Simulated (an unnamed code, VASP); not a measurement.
# SnS: VASP beside the unnamed code, part 2 of 2

Aim: how closely do two programs agree when they are given the same cell, functional and k mesh?

VASP 6.6.1 and the unnamed code.

So far: Starting point; the unnamed code: band structure, HSE06.

## (3) VASP: band structure, HSE06

Level of this step: HSE06; plane waves and PAW (Sn_d, S) (VASP).

The same cell, functional, mesh and smearing now go to VASP, with its own data sets and cutoff.

Lines of VASP's logs that name or quote its potential files are left out.

The input, INCAR:

```
SYSTEM = SnS
PREC = Accurate
ENCUT = 400
EDIFF = 1E-06
NELM = 100
ISMEAR = 0
SIGMA = 0.02
LREAL = .FALSE.
ALGO = Normal
LHFCALC = .TRUE.
AEXX = 0.25
GGA = PE
HFSCREEN = 0.2
LASPH = .TRUE.
NBANDS = 49
PRECFOCK = Fast
LORBIT = 11
LWAVE = .FALSE.
LCHARG = .FALSE.
KPAR = 2
```

The input, POSCAR:

```
SnS
1.0
   11.2000000000      0.0000000000      0.0000000000
    0.0000000000      3.9870000000      0.0000000000
    0.0000000000      0.0000000000      4.3340000000
Sn S
4 4
Direct
    0.1194000000      0.2500000000      0.1198000000
    0.3806000000      0.7500000000      0.6198000000
    0.6194000000      0.2500000000      0.3802000000
    0.8806000000      0.7500000000      0.8802000000
    0.8508000000      0.2500000000      0.4793000000
    0.6492000000      0.7500000000      0.9793000000
    0.3508000000      0.2500000000      0.0207000000
    0.1492000000      0.7500000000      0.5207000000
```

The input, KPOINTS:

```
Automatic mesh
0
Gamma
2 4 3
0 0 0
```

The input, KPOINTS_OPT:

```
Line mode
6
Line-mode
Reciprocal
  0.00000000   0.00000000   0.00000000 GAMMA
  0.00000000   0.50000000   0.00000000 X

  0.00000000   0.50000000   0.00000000 X
  0.00000000   0.50000000   0.50000000 S

  0.00000000   0.50000000   0.50000000 S
  0.00000000   0.00000000   0.50000000 Y

  0.00000000   0.00000000   0.50000000 Y
  0.00000000   0.00000000   0.00000000 GAMMA

  0.00000000   0.00000000   0.00000000 GAMMA
  0.50000000   0.00000000   0.00000000 Z

  0.50000000   0.00000000   0.00000000 Z
  0.50000000   0.50000000   0.00000000 U

  0.50000000   0.50000000   0.00000000 U
  0.50000000   0.50000000   0.50000000 R

  0.50000000   0.50000000   0.50000000 R
  0.50000000   0.00000000   0.50000000 T

  0.50000000   0.00000000   0.50000000 T
  0.50000000   0.00000000   0.00000000 Z

  0.00000000   0.00000000   0.50000000 Y
  0.50000000   0.00000000   0.50000000 T

  0.50000000   0.50000000   0.00000000 U
  0.00000000   0.50000000   0.00000000 X

  0.00000000   0.50000000   0.50000000 S
  0.50000000   0.50000000   0.50000000 R
```

Potentials, in the order of the species: Sn_d and S (PBE family, release 64).

On the command line:

```sh
> mpirun -np 8 vasp_std
```

Numbers of over 12 decimals in the logs are rounded to 6 here.

The log of the run:

```text
[banner, memory and clock lines left out]
running    8 mpi-ranks, on    1 nodes
 distrk:  each k-point on    4 cores,    2 groups
 distr:  one band on    1 cores,    4 groups

 POSCAR found type information on POSCAR SnS
 POSCAR found :  2 types and       8 ions
|                                                                             |
|           W    W    AA    RRRRR   N    N  II  N    N   GGGG   !!!           |
|           W    W   A  A   R    R  NN   N  II  NN   N  G    G  !!!           |
|           W    W  A    A  R    R  N N  N  II  N N  N  G       !!!           |
|           W WW W  AAAAAA  RRRRR   N  N N  II  N  N N  G  GGG   !            |
|           WW  WW  A    A  R   R   N   NN  II  N   NN  G    G                |
|           W    W  A    A  R    R  N    N  II  N    N   GGGG   !!!           |
|                                                                             |
|     For optimal performance we recommend to set                             |
|       NCORE = 2 up to number-of-cores-per-socket                            |
|     NCORE specifies how many cores store one orbital (NPAR=cpu/NCORE).      |
|     This setting can greatly improve the performance of VASP for DFT.       |
|     The default, NCORE=1 might be grossly inefficient on modern             |
|     multi-core architectures or massively parallel machines. Do your        |
|     Unfortunately you need to use the default for GW and RPA                |
|     calculations (for HF NCORE is supported but not extensively tested      |
|     yet).                                                                   |
|                                                                             |

 LDA part: xc-table for (Slater+PW92), standard interpolation
|                                                                             |
|           W    W    AA    RRRRR   N    N  II  N    N   GGGG   !!!           |
|           W    W   A  A   R    R  NN   N  II  NN   N  G    G  !!!           |
|           W    W  A    A  R    R  N N  N  II  N N  N  G       !!!           |
|           W WW W  AAAAAA  RRRRR   N  N N  II  N  N N  G  GGG   !            |
|           WW  WW  A    A  R   R   N   NN  II  N   NN  G    G                |
|           W    W  A    A  R    R  N    N  II  N    N   GGGG   !!!           |
|                                                                             |
|     The number of bands has been changed from the values supplied in        |
|     The orbitals not found in the WAVECAR file will be initialized with     |
|     random numbers, which is usually adequate. For correlated               |
|     calculations, however, you should redo the groundstate calculation.     |
|     I found NBANDS = 49. Now, NBANDS = 52.                                  |
|                                                                             |

 found WAVECAR, reading the header
  number of bands has changed, file:    49 present:    52
  trying to continue reading WAVECAR, but it might fail
 POSCAR, INCAR and KPOINTS ok, starting setup
 FFT: planning ... GRIDC
 FFT: planning ... GRID_SOFT
 FFT: planning ... GRID
 reading WAVECAR
 random initialization beyond band           49
 the WAVECAR file was read successfully
 initial charge from wavefunction
 entering main loop
       N       E                     dE             d eps       ncg     rms          rms(c)
DAV:   1    -0.425009910937E+02   -0.42501E+02   -0.12540E+00  1288   0.703E+00    0.177E+00
DAV:   2    -0.425334648240E+02   -0.32474E-01   -0.20692E-01  1328   0.221E+00    0.127E+00
DAV:   3    -0.425320496118E+02    0.14152E-02   -0.16095E-02  1936   0.595E-01    0.823E-01
DAV:   4    -0.425312342868E+02    0.81533E-03   -0.15947E-03  1636   0.191E-01    0.490E-01
DAV:   5    -0.425310900607E+02    0.14423E-03   -0.39189E-04  1652   0.996E-02    0.285E-01
DAV:   6    -0.425310321100E+02    0.57951E-04   -0.65228E-05  1624   0.434E-02    0.162E-01
DAV:   7    -0.425310146010E+02    0.17509E-04   -0.25282E-05  1392   0.228E-02    0.909E-02
DAV:   8    -0.425310106909E+02    0.39101E-05   -0.65188E-06  1200   0.120E-02    0.528E-02
DAV:   9    -0.425310102567E+02    0.43417E-06   -0.18720E-06   992   0.791E-03
   1 F= -.42531010E+02 E0= -.42531010E+02  d E =-.774572E-28
 Start KPOINTS_OPT (optional k-point list driver)
k-point batch [1-12\72]
       N       E                     dE             ncg
DAV:   1     0.307754861195E+04   -0.15035E+05     1356
DAV:   2    -0.648308986649E+04   -0.95606E+04     1256
DAV:   3    -0.831331995196E+04   -0.18302E+04     1436
DAV:   4    -0.849009156088E+04   -0.17677E+03     1416
DAV:   5    -0.849757096448E+04   -0.74794E+01     1532
DAV:   6    -0.849787279863E+04   -0.30183E+00     1552
DAV:   7    -0.849788739180E+04   -0.14593E-01     1836
DAV:   8    -0.849788782838E+04   -0.43658E-03     1644
DAV:   9    -0.849788784309E+04   -0.14709E-04     1104
DAV:  10    -0.849788784369E+04   -0.59879E-06      900
[...]
k-point batch [61-72\72]
       N       E                     dE             ncg
DAV:   1     0.289687879596E+04   -0.22434E+05     1356
DAV:   2    -0.666766598386E+04   -0.95645E+04     1280
DAV:   3    -0.841078299548E+04   -0.17431E+04     1408
DAV:   4    -0.856341972974E+04   -0.15264E+03     1424
DAV:   5    -0.857013898022E+04   -0.67193E+01     1432
DAV:   6    -0.857041558731E+04   -0.27661E+00     1548
DAV:   7    -0.857043058763E+04   -0.15000E-01     1804
DAV:   8    -0.857043098296E+04   -0.39533E-03     1616
DAV:   9    -0.857043099230E+04   -0.93440E-05     1088
DAV:  10    -0.857043099275E+04   -0.45156E-06      840
```

OUTCAR, selected parts (step 3):

```text
ion  position               nearest neighbor table
   1  0.119  0.250  0.120-   7 2.63   8 2.67   8 2.67   4 3.49   4 3.49
   2  0.381  0.750  0.620-   8 2.63   7 2.67   7 2.67   3 3.49   3 3.49
   3  0.619  0.250  0.380-   5 2.63   6 2.67   6 2.67   2 3.49   2 3.49
   4  0.881  0.750  0.880-   6 2.63   5 2.67   5 2.67   1 3.49   1 3.49
   5  0.851  0.250  0.479-   3 2.63   4 2.67   4 2.67
   6  0.649  0.750  0.979-   4 2.63   3 2.67   3 2.67
   7  0.351  0.250  0.021-   1 2.63   2 2.67   2 2.67
   8  0.149  0.750  0.521-   2 2.63   1 2.67   1 2.67

  LATTYP: Found a simple orthorhombic cell.
 ALAT       =     3.9870000000
 B/A-ratio  =     1.0870328568
 C/A-ratio  =     2.8091296714

 Subroutine GETGRP returns: Found  8 space group operations
 (whereof  2 operations were pure point group operations)

The static configuration has the point symmetry S_2 .
 The point group associated with its full space group is D_2h.

 Found     12 irreducible k-points:

   k-points           NKPTS =     12   k-points in BZ     NKDIM =     24   number of bands    NBANDS=     52

   dimension x,y,z NGX =    80 NGY =   28 NGZ =   28
   dimension x,y,z NGXF=   160 NGYF=   56 NGZF=   56

   ENCUT  =  400.0 eV  29.40 Ry    5.42 a.u.  18.26  6.50  7.07*2*pi/ulx,y,z

   NELECT =      80.0000    total number of electrons

 k-points in reciprocal lattice and weights: Automatic mesh
   0.00000000  0.00000000  0.00000000       0.042
   0.50000000  0.00000000  0.00000000       0.042
   0.00000000  0.25000000  0.00000000       0.083
   0.50000000  0.25000000  0.00000000       0.083
   0.00000000  0.50000000  0.00000000       0.042
   0.50000000  0.50000000  0.00000000       0.042
   0.00000000  0.00000000  0.33333333       0.083
   0.50000000  0.00000000  0.33333333       0.083
   0.00000000  0.25000000  0.33333333       0.167
   0.50000000  0.25000000  0.33333333       0.167
   0.00000000  0.50000000  0.33333333       0.083
   0.50000000  0.50000000  0.33333333       0.083

  exchange ACFDT corr.  =         0.00000000  see jH, gK, PRB 81, 115126

 average (electrostatic) potential at core
       1 -94.6276       2 -94.6277       3 -94.6277       4 -94.6277       5 -81.5809
       6 -81.5809       7 -81.5809       8 -81.5809

 E-fermi :   6.0299

 k-point     1 :       0.0000    0.0000    0.0000
  band No.  band energies     occupation
    ...
     36       3.3889      2.00000
     37       3.6453      2.00000
     38       4.5850      2.00000
     39       4.9169      2.00000
     40       5.2738      2.00000
     41       7.3319      0.00000
     42       9.4146      0.00000
     43       9.4839      0.00000
     44       9.6213      0.00000
     45       9.9476      0.00000
    ...

 k-point     2 :       0.5000    0.0000    0.0000
  band No.  band energies     occupation
    ...
     36       3.2837      2.00000
     37       3.4131      2.00000
     38       3.4131      2.00000
     39       5.1544      2.00000
     40       5.1545      2.00000
     41       9.1524      0.00000
     42       9.1524      0.00000
     43       9.2269      0.00000
     44       9.2269      0.00000
     45      10.7187      0.00000
    ...

 k-point     3 :       0.0000    0.2500    0.0000
  band No.  band energies     occupation
    ...
     36       3.4723      2.00000
     37       3.9180      2.00000
     38       4.8754      2.00000
     39       5.0548      2.00000
     40       5.7041      2.00000
     41       7.5683      0.00000
     42       7.8802      0.00000
     43       9.0936      0.00000
     44       9.1337      0.00000
     45       9.3753      0.00000
    ...

  energy-cutoff  :      400.00
  volume of cell :      193.53
      direct lattice vectors                 reciprocal lattice vectors
    11.200000000  0.000000000  0.000000000     0.089285714  0.000000000  0.000000000
     0.000000000  3.987000000  0.000000000     0.000000000  0.250815149  0.000000000
     0.000000000  0.000000000  4.334000000     0.000000000  0.000000000  0.230733733

 POSITION                                       TOTAL-FORCE (eV/Angst)
 -----------------------------------------------------------------------------------
      1.33728      0.99675      0.51921         0.068496     -0.000000      0.091600
      4.26272      2.99025      2.68621        -0.068496     -0.000000      0.091600
      6.93728      0.99675      1.64779         0.068496      0.000000     -0.091600
      9.86272      2.99025      3.81479        -0.068496      0.000000     -0.091600
      9.52896      0.99675      2.07729         0.027994      0.000000      0.101180
      7.27104      2.99025      4.24429        -0.027994      0.000000      0.101180
      3.92896      0.99675      0.08971         0.027994      0.000000     -0.101180
      1.67104      2.99025      2.25671        -0.027994      0.000000     -0.101180
 -----------------------------------------------------------------------------------
    total drift:                               -0.000103     -0.000014     -0.000024

  FREE ENERGIE OF THE ION-ELECTRON SYSTEM (eV)
  ---------------------------------------------------
  free  energy   TOTEN  =       -42.5310102567 eV

  energy  without entropy=      -42.5310102567  energy(sigma->0) =      -42.53101026

 total charge
# of ion       s       p       d       tot
------------------------------------------
    1        1.375   0.734  10.013  12.122
    2        1.375   0.734  10.013  12.122
    3        1.375   0.734  10.013  12.122
    4        1.375   0.734  10.013  12.122
    5        1.346   2.365   0.000   3.711
    6        1.346   2.365   0.000   3.711
    7        1.346   2.365   0.000   3.711
    8        1.346   2.365   0.000   3.711
--------------------------------------------------
tot         10.882  12.398  40.053  63.334

[... 3 further parts left out ...]
```

The k-mesh is coarse for exact exchange; levels may shift by about 0.1 eV on a finer one. Spin-orbit coupling is off here; with elements this heavy it splits and shifts levels by tenths of an eV or more. The PAW data sets were made with PBE, which is usual practice but a small mismatch for other functionals.

## (4) Differences

Known differences besides the PAW data sets themselves: exact exchange at q = 0 is treated differently, which shows on coarse meshes; VASP keeps PBE cores, the unnamed code makes them for the functional; the cutoff is 420 eV in the unnamed code and 400 eV in VASP; VASP takes a coarser grid for exact exchange (PRECFOCK = Fast). Total energies have different zeros and are not compared.

Both answers:

| quantity | unnamed code | VASP | difference |
| --- | --- | --- | --- |
| gap over the path points (eV) | 1.221 | 1.219 | +0.002 |

Forces (eV/Å; atoms numbered as in POSCAR):

| atom | unnamed code x, y, z | VASP x, y, z |
| --- | --- | --- |
| Sn1 | 0.071, 0.000, 0.101 | 0.068, 0.000, 0.092 |
| Sn2 | -0.071, 0.000, 0.101 | -0.068, 0.000, 0.092 |
| Sn3 | 0.071, 0.000, -0.101 | 0.068, 0.000, -0.092 |
| Sn4 | -0.071, 0.000, -0.101 | -0.068, 0.000, -0.092 |
| S5 | 0.028, 0.000, 0.109 | 0.028, 0.000, 0.101 |
| S6 | -0.028, 0.000, 0.109 | -0.028, 0.000, 0.101 |
| S7 | 0.028, 0.000, -0.109 | 0.028, 0.000, -0.101 |
| S8 | -0.028, 0.000, -0.109 | -0.028, 0.000, -0.101 |

Levels at points of the path, from each program's valence-band top (eV; 4 filled, then empty):

| k (reciprocal lattice) | unnamed code | VASP |
| --- | --- | --- |
| 0.000 0.000 0.000 | -2.34 -1.42 -1.08 -0.72 1.35 3.43 3.50 | -2.35 -1.41 -1.08 -0.72 1.33 3.42 3.48 |
| 0.000 0.300 0.000 | -1.90 -1.16 -1.01 -0.17 1.22 2.10 2.69 | -1.90 -1.16 -1.01 -0.16 1.22 2.08 2.69 |
| 0.000 0.500 0.000 | -1.19 -1.19 -1.14 -1.14 1.68 1.68 2.15 | -1.19 -1.19 -1.14 -1.14 1.67 1.67 2.13 |
| 0.000 0.500 0.500 | -2.82 -2.82 -1.80 -1.80 3.35 3.35 3.55 | -2.81 -2.81 -1.80 -1.80 3.35 3.35 3.54 |
| 0.000 0.000 0.400 | -1.61 -0.64 -0.45 0.00 1.70 1.99 2.58 | -1.61 -0.64 -0.46 0.00 1.68 1.98 2.58 |
| 0.100 0.000 0.000 | -2.35 -1.55 -1.05 -0.73 1.49 3.37 3.46 | -2.36 -1.55 -1.05 -0.73 1.47 3.36 3.44 |
| 0.500 0.200 0.000 | -2.07 -2.07 -0.71 -0.71 2.67 2.67 3.47 | -2.07 -2.07 -0.71 -0.71 2.67 2.67 3.45 |
| 0.500 0.500 0.200 | -1.72 -1.72 -1.72 -1.72 2.64 2.64 2.64 | -1.72 -1.72 -1.72 -1.72 2.63 2.63 2.63 |
| 0.500 0.200 0.500 | -1.54 -1.54 -1.33 -1.33 3.04 3.04 3.31 | -1.53 -1.53 -1.34 -1.34 3.02 3.02 3.30 |
| 0.500 0.000 0.200 | -1.61 -1.61 -0.98 -0.98 2.73 2.73 3.51 | -1.62 -1.62 -0.99 -0.99 2.71 2.71 3.49 |

The forces differ by 5.0 meV/Å r.m.s., which is 8.0 % of the r.m.s. force of 0.06 eV/Å (both taken over all components). Among the levels compared (up to four filled and three empty ones at each point), filled levels agree within 12 meV and empty ones within 21 meV.

## (5) Outcome

| Item | Value |
| --- | --- |
| difference in gap over the path points (band structure, HSE06) | 0.0021 eV |

What this shows: The difference in gap over the path points is 0.0021 eV (band structure, HSE06), within the 0.08 eV picked in this series as the mark of a large difference. How closely two codes agree says nothing of how well the functional describes the real material.

[Lines on the potential files, build, host, timing and source positions are cut from VASP's logs without a mark.]

[Logs are printed without paths, hosts, clocks, repeated set-up lines and the standing remarks that a program may print on its own settings, such as how far it seeks lower states.]

[Hosts, paths, dates, database ids (printed as entryN), source tags and the programs' standing remarks are cut or masked in the printed files.]
